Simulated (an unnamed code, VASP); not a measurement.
# AlCo in two plane-wave programs, part 2 of 2

Aim: how closely do two programs agree when they are given the same cell, functional and k mesh? The cell is taken from a series of runs on this material, whose earlier steps may have relaxed, scaled, displaced or heated it; both programs get it as it stands.

VASP 6.6.1 and the unnamed code.

So far: Starting point; the unnamed code: zone-centre phonons, LDA.

## Step 3: VASP: zone-centre phonons, LDA

Level of this step: LDA, no spin polarisation; plane waves and PAW (Al, Co) (VASP).

The same cell, functional (in two slightly different forms), mesh and smearing now go to VASP, with its own data sets.

Lines of VASP's logs that name or quote its potential files are left out.

Input file INCAR:

```
SYSTEM = AlCo
PREC = Accurate
ENCUT = 600
EDIFF = 1E-08
NELM = 120
ISMEAR = 1
SIGMA = 0.2
LREAL = .FALSE.
ALGO = Normal
GGA = PW92
NBANDS = 12
LASPH = .TRUE.
LORBIT = 11
LWAVE = .FALSE.
LCHARG = .FALSE.
ISIF = 2
IBRION = 8
GGA_COMPAT = .FALSE.
KPAR = 2
```

Input file POSCAR:

```
AlCo
1.0
    2.7375087918     -0.0559079489      0.0000000000
   -0.0559079489      2.7375087918      0.0000000000
    0.0000000000      0.0000000000      2.8596917852
Al Co
1 1
Direct
    0.0000000000      0.0000000000      0.0000000000
    0.5000000000      0.5000000000      0.5000000000
```

Input file KPOINTS:

```
Automatic mesh
0
Gamma
16 16 16
0 0 0
```

PAW data sets: Al and Co (LDA family, release 64).

Launch:

```bash
$ mpirun -np 2 vasp_std
```

Numbers of over 12 decimals in the logs are rounded to 6 here.

The program printed:

```text
[banner, memory and clock lines left out]
running    2 mpi-ranks, on    1 nodes
 distrk:  each k-point on    1 cores,    2 groups
 distr:  one band on    1 cores,    1 groups

 POSCAR found type information on POSCAR AlCo
 POSCAR found :  2 types and       2 ions
|                                                                             |
|               ----> ADVICE to this user running VASP <----                  |
|                                                                             |
|     You enforced a specific xc type in the INCAR file but a different       |
|     [... a line on the potential file left out ...]
|     I HOPE YOU KNOW WHAT YOU ARE DOING!                                     |
|                                                                             |

 LDA part: xc-table for (Slater(with rela. corr.)+PW92), standard interpolation
 POSCAR, INCAR and KPOINTS ok, starting setup
 FFT: planning ... GRIDC
 FFT: planning ... GRID_SOFT
 FFT: planning ... GRID
 WAVECAR not read
 entering main loop
       N       E                     dE             d eps       ncg     rms          rms(c)
DAV:   1     0.399820150540E+02    0.39982E+02   -0.59635E+03 15924   0.122E+03
DAV:   2    -0.134858035617E+02   -0.53468E+02   -0.49353E+02 16164   0.195E+02
DAV:   3    -0.152787807134E+02   -0.17930E+01   -0.17761E+01 18964   0.422E+01
DAV:   4    -0.153047596114E+02   -0.25979E-01   -0.25970E-01 17780   0.455E+00
DAV:   5    -0.153055311604E+02   -0.77155E-03   -0.77153E-03 19144   0.865E-01    0.129E+01
DAV:   6    -0.173626567034E+02   -0.20571E+01   -0.53682E+01 17672   0.104E+02    0.157E+01
DAV:   7    -0.137206189926E+02    0.36420E+01   -0.25117E+01 17804   0.664E+01    0.201E+00
DAV:   8    -0.136789416789E+02    0.41677E-01   -0.18153E-01 17272   0.352E+00    0.111E+00
DAV:   9    -0.136645906142E+02    0.14351E-01   -0.21596E-02 21936   0.189E+00    0.282E-01
DAV:  10    -0.136641434016E+02    0.44721E-03   -0.36610E-04 17924   0.161E-01    0.138E-01
DAV:  11    -0.136641258104E+02    0.17591E-04   -0.18511E-05 19732   0.433E-02    0.115E-02
DAV:  12    -0.136641246850E+02    0.11254E-05   -0.17616E-06 19696   0.141E-02    0.605E-03
DAV:  13    -0.136641246504E+02    0.34555E-07   -0.11376E-07 18956   0.380E-03    0.199E-03
DAV:  14    -0.136641246461E+02    0.43129E-08   -0.64634E-09 10956   0.968E-04
   1 F= -.13664125E+02 E0= -.13663733E+02  d E =-.117533E-02
 Linear response reoptimize wavefunctions to high precision
DAV:   1    -0.136641246459E+02    0.18883E-09   -0.96961E-10 12036   0.320E-04
DAV:   2    -0.136641246459E+02   -0.11710E-10   -0.16335E-10  9008   0.159E-04
 Linear response DOF=           4
 Linear response progress:
  Degree of freedom:   1/  4
       N       E                     dE             d eps       ncg     rms          rms(c)
RMM:   1    -0.587778629493E-02   -0.58778E-02   -0.19342E-04 62062   0.629E-01
RMM:   2    -0.554375073531E-02    0.33404E-03   -0.88068E-05 41343   0.224E-01    0.601E-02
RMM:   3    -0.552708339598E-02    0.16667E-04   -0.10592E-04 45614   0.823E-02    0.298E-02
RMM:   4    -0.559867083672E-02   -0.71587E-04   -0.44259E-05 45487   0.498E-02    0.567E-03
RMM:   5    -0.560409597733E-02   -0.54251E-05   -0.32141E-06 47164   0.123E-02    0.225E-03
RMM:   6    -0.560545860389E-02   -0.13626E-05   -0.12550E-07 48242   0.266E-03    0.597E-04
RMM:   7    -0.560556805230E-02   -0.10945E-06   -0.15925E-08 46410   0.104E-03    0.516E-04
RMM:   8    -0.560564979946E-02   -0.81747E-07   -0.18719E-09 44476   0.542E-04    0.287E-04
RMM:   9    -0.560573801650E-02   -0.88217E-07   -0.65787E-10 51332   0.183E-04    0.704E-05
RMM:  10    -0.560575159802E-02   -0.13582E-07   -0.35152E-11 50366   0.578E-05    0.399E-05
RMM:  11    -0.560575721269E-02   -0.56147E-08   -0.33932E-11 49397   0.261E-05    0.323E-06
 first order change of Fermi-energy   0.54973E-04
 force on displaced ion       1 direction 1 :  -8.635  -1.434   0.000
 Linear response progress:
  Degree of freedom:   2/  4
       N       E                     dE             d eps       ncg     rms          rms(c)
RMM:   1    -0.671515987104E-02   -0.67152E-02    0.36118E-03 34597   0.714E-01
RMM:   2    -0.635917167950E-02    0.35599E-03    0.58531E-05 22745   0.280E-01    0.691E-02
RMM:   3    -0.633694127049E-02    0.22230E-04   -0.19372E-04 25529   0.109E-01    0.324E-02
RMM:   4    -0.641594472657E-02   -0.79003E-04   -0.58871E-05 25500   0.579E-02    0.670E-03
RMM:   5    -0.642229746740E-02   -0.63527E-05   -0.38474E-06 26166   0.142E-02    0.307E-03
RMM:   6    -0.642406565470E-02   -0.17682E-05   -0.25761E-07 23820   0.560E-03    0.181E-03
RMM:   7    -0.642438186695E-02   -0.31621E-06   -0.55058E-08 23337   0.322E-03    0.531E-04
RMM:   8    -0.642423658670E-02    0.14528E-06   -0.99662E-09 28114   0.846E-04    0.335E-04
RMM:   9    -0.642445997683E-02   -0.22339E-06   -0.87489E-10 28195   0.216E-04    0.353E-05
RMM:  10    -0.642445920161E-02    0.77521E-09   -0.21340E-10 28646   0.641E-05    0.223E-05
 first order change of Fermi-energy  -0.37171E-04
 force on displaced ion       1 direction 3 :  -0.000   0.000  -8.944
 Linear response progress:
  Degree of freedom:   3/  4
       N       E                     dE             d eps       ncg     rms          rms(c)
RMM:   1    -0.169003166916E+00   -0.16900E+00   -0.10343E-01 41770   0.263E+00
RMM:   2    -0.168891010166E+00    0.11216E-03   -0.29147E-03 42316   0.563E-01    0.165E-01
RMM:   3    -0.168807539096E+00    0.83471E-04   -0.20002E-04 44621   0.119E-01    0.987E-02
RMM:   4    -0.169146639137E+00   -0.33910E-03   -0.21097E-04 47507   0.109E-01    0.693E-03
RMM:   5    -0.169120545387E+00    0.26094E-04   -0.55829E-06 49217   0.241E-02    0.494E-03
RMM:   6    -0.169109448994E+00    0.11096E-04   -0.34195E-07 44400   0.691E-03    0.371E-03
RMM:   7    -0.169089073334E+00    0.20376E-04   -0.10120E-07 41680   0.450E-03    0.302E-04
RMM:   8    -0.169085562355E+00    0.35110E-05   -0.25223E-08 51477   0.125E-03    0.126E-04
RMM:   9    -0.169086147703E+00   -0.58535E-06   -0.46631E-09 51851   0.384E-04    0.307E-05
RMM:  10    -0.169086205027E+00   -0.57323E-07   -0.24292E-09 52681   0.128E-04    0.179E-05
RMM:  11    -0.169086183095E+00    0.21931E-07   -0.23401E-09 53146   0.593E-05    0.388E-06
RMM:  12    -0.169086198122E+00   -0.15026E-07   -0.23256E-09 52597   0.351E-05    0.195E-06
RMM:  13    -0.169086206120E+00   -0.79985E-08   -0.23297E-09 52613   0.290E-05    0.304E-07
 first order change of Fermi-energy   0.76948E-03
 force on displaced ion       2 direction 1 :  -8.641  -1.435   0.000
 Linear response progress:
  Degree of freedom:   4/  4
       N       E                     dE             d eps       ncg     rms          rms(c)
RMM:   1    -0.171065472435E+00   -0.17107E+00   -0.10728E-01 23448   0.262E+00
RMM:   2    -0.170459991665E+00    0.60548E-03   -0.29035E-03 23595   0.574E-01    0.164E-01
RMM:   3    -0.170448802411E+00    0.11189E-04   -0.21939E-04 24925   0.119E-01    0.972E-02
RMM:   4    -0.170851218369E+00   -0.40242E-03   -0.16919E-04 26629   0.959E-02    0.875E-03
RMM:   5    -0.170836291612E+00    0.14927E-04   -0.67252E-06 27157   0.261E-02    0.651E-03
RMM:   6    -0.170830295603E+00    0.59960E-05   -0.85062E-07 23797   0.116E-02    0.342E-03
RMM:   7    -0.170810301980E+00    0.19994E-04   -0.22206E-07 27858   0.374E-03    0.536E-04
RMM:   8    -0.170806658897E+00    0.36431E-05   -0.11266E-08 27955   0.111E-03    0.137E-04
RMM:   9    -0.170806371642E+00    0.28726E-06   -0.49022E-09 28676   0.327E-04    0.359E-05
RMM:  10    -0.170806266882E+00    0.10476E-06   -0.22257E-09 29406   0.115E-04    0.150E-05
RMM:  11    -0.170806238381E+00    0.28501E-07   -0.26424E-09 28078   0.572E-05    0.136E-06
RMM:  12    -0.170806247602E+00   -0.92215E-08   -0.25806E-09 30066   0.330E-05    0.954E-07
 first order change of Fermi-energy   0.39613E-02
 force on displaced ion       2 direction 3 :  -0.000   0.000  -8.945
 Linear response finished
```

OUTCAR, selected parts (step 3):

```text
ion  position               nearest neighbor table
   1  0.000  0.000  0.000-   2 2.37   2 2.37   2 2.37   2 2.37   2 2.44   2 2.44   2 2.44   2 2.44

  LATTYP: Found a base centered orthorhombic cell.
 ALAT       =     3.7923562809
 B/A-ratio  =     1.0416974428
 C/A-ratio  =     0.7540672799

 Subroutine GETGRP returns: Found  8 space group operations
 (whereof  8 operations were pure point group operations)

The static configuration has the point symmetry D_2h.

 Found    657 irreducible k-points:

   k-points           NKPTS =    657   k-points in BZ     NKDIM =    657   number of bands    NBANDS=     12

   dimension x,y,z NGX =    24 NGY =   24 NGZ =   24
   dimension x,y,z NGXF=    48 NGYF=   48 NGZF=   48

   ENCUT  =  600.0 eV  44.10 Ry    6.64 a.u.   5.47  5.47  5.71*2*pi/ulx,y,z

   NELECT =      12.0000    total number of electrons

 k-points in reciprocal lattice and weights: Automatic mesh
   0.00000000  0.00000000  0.00000000       0.000
   0.06250000  0.00000000  0.00000000       0.001
   0.12500000  0.00000000  0.00000000       0.001
   0.18750000  0.00000000  0.00000000       0.001
   0.25000000  0.00000000  0.00000000       0.001
   0.31250000  0.00000000  0.00000000       0.001
   0.37500000  0.00000000  0.00000000       0.001
   0.43750000  0.00000000  0.00000000       0.001
   0.50000000  0.00000000  0.00000000       0.000
[...]
-0.43750000  0.43750000  0.50000000       0.000
   0.50000000  0.50000000  0.50000000       0.000

 average (electrostatic) potential at core
       1 -66.3692       2 -76.7369

  Total        0.8926662      0.8926662      0.0240548      0.8673531      0.0000000      0.0000000
  in kB       66.7652658     66.7652658      1.7991306     64.8720219      0.0000000      0.0000000
  external PRESSURE =      45.1098874 kB  Pullay stress =       0.0000000 kB

  energy-cutoff  :      600.00
  volume of cell :       21.42
      direct lattice vectors                 reciprocal lattice vectors
     2.737508792 -0.055907949  0.000000000     0.365448057  0.007463520  0.000000000
    -0.055907949  2.737508792  0.000000000     0.007463520  0.365448057  0.000000000
     0.000000000  0.000000000  2.859691785     0.000000000  0.000000000  0.349688035

 POSITION                                       TOTAL-FORCE (eV/Angst)
 -----------------------------------------------------------------------------------
      0.00000      0.00000      0.00000        -0.000000      0.000000      0.000000
      1.34080      1.34080      1.42985         0.000000      0.000000      0.000000
 -----------------------------------------------------------------------------------
    total drift:                                0.000000      0.000000     -0.000000

 Eigenvectors and eigenvalues of the dynamical matrix
 ----------------------------------------------------

   1 f  =   11.532196 THz    72.458925 2PiTHz  384.672655 cm-1    47.693309 meV
             X         Y         Z           dx          dy          dz
      0.000000  0.000000  0.000000    -0.585576   -0.585576    0.000000
      1.340800  1.340800  1.429846     0.396360    0.396360   -0.000000

   2 f  =   10.867834 THz    68.284616 2PiTHz  362.511926 cm-1    44.945730 meV
             X         Y         Z           dx          dy          dz
      0.000000  0.000000  0.000000     0.000000    0.000000    0.828199
      1.340800  1.340800  1.429846    -0.000000   -0.000000   -0.560434

   3 f  =    9.752810 THz    61.278711 2PiTHz  325.318714 cm-1    40.334362 meV
             X         Y         Z           dx          dy          dz
      0.000000  0.000000  0.000000    -0.585587    0.585587   -0.000000
      1.340800  1.340800  1.429846     0.396343   -0.396343    0.000000

   4 f/i=    0.000470 THz     0.002954 2PiTHz    0.015683 cm-1     0.001944 meV
             X         Y         Z           dx          dy          dz
      0.000000  0.000000  0.000000     0.000000   -0.000000    0.560434
      1.340800  1.340800  1.429846     0.000000   -0.000000    0.828199

   5 f/i=    0.001348 THz     0.008467 2PiTHz    0.044951 cm-1     0.005573 meV
             X         Y         Z           dx          dy          dz
      0.000000  0.000000  0.000000    -0.396343    0.396343    0.000000
      1.340800  1.340800  1.429846    -0.585587    0.585587    0.000000

   6 f/i=    0.001929 THz     0.012120 2PiTHz    0.064342 cm-1     0.007977 meV
             X         Y         Z           dx          dy          dz
      0.000000  0.000000  0.000000     0.396360    0.396360    0.000000
      1.340800  1.340800  1.429846     0.585576    0.585576    0.000000

 ELASTIC MODULI CONTR FROM IONIC RELAXATION (kBar)
 Direction    XX          YY          ZZ          XY          YZ          ZX
 --------------------------------------------------------------------------------
 XX           0.0000      0.0000      0.0000      0.0000      0.0000      0.0000
 YY           0.0000      0.0000      0.0000      0.0000      0.0000      0.0000
 ZZ           0.0000      0.0000      0.0000      0.0000      0.0000      0.0000
 XY           0.0000      0.0000      0.0000      0.0000      0.0000      0.0000
 YZ           0.0000      0.0000      0.0000      0.0000      0.0000      0.0000
 ZX           0.0000      0.0000      0.0000      0.0000      0.0000      0.0000
 --------------------------------------------------------------------------------
```

This run has no spin polarisation, so a moment on Co, if there is one, isn't seen.

## Step 4: Differences

Known differences besides the potentials themselves: the data sets hold 20 valence electrons in the unnamed code (on its PAW soft_1 files) and 12 in VASP; the cutoff is 420 eV in the unnamed code and 600 eV in VASP; VASP's log shows a relativistic correction to its local exchange, the unnamed code's none. Total energies have different zeros and are not compared.

The two programs side by side:

```
             quantity  unnamed  VASP  difference
optical mode 1 (cm⁻¹)   323.7  325.3     -0.51 %
optical mode 2 (cm⁻¹)   360.4  362.5     -0.58 %
optical mode 3 (cm⁻¹)   382.8  384.7     -0.48 %
```

Modes are paired by rising frequency, not by their patterns, so a pair may set unlike modes beside each other; they are those without the splitting of longitudinal modes.

## Step 5: Summary of results

```json
{"r.m.s. difference of the optical zone-centre modes, each program's sorted by frequency (zone-centre phonons, LDA)": "1.9 cm⁻¹", "difference in optical mode 2 (zone-centre phonons, LDA)": "-0.6 %"}
```

The r.m.s. difference of the optical zone-centre modes, each program's sorted by frequency is 1.9 cm⁻¹ (zone-centre phonons, LDA). The data sets hold unlike numbers of valence electrons (20 in the unnamed code and 12 in VASP), so part of the differences may come from the potentials. Among the rows given in per cent, the largest difference of the zone-centre phonons, LDA pair is in optical mode 2, -0.6 %. How closely two codes agree says nothing of how well the functional describes the real material.

[Lines on the potential files, build, host, timing and source positions are cut from VASP's logs without a mark.]

[Logs are printed without paths, hosts, clocks, repeated set-up lines and the standing remarks that a program may print on its own settings, such as how far it seeks lower states.]

[Hosts, paths, dates, database ids (printed as entryN), source tags and the programs' standing remarks are cut or masked in the printed files.]

[VASP runs that did not converge can be left out without a line of their own.]
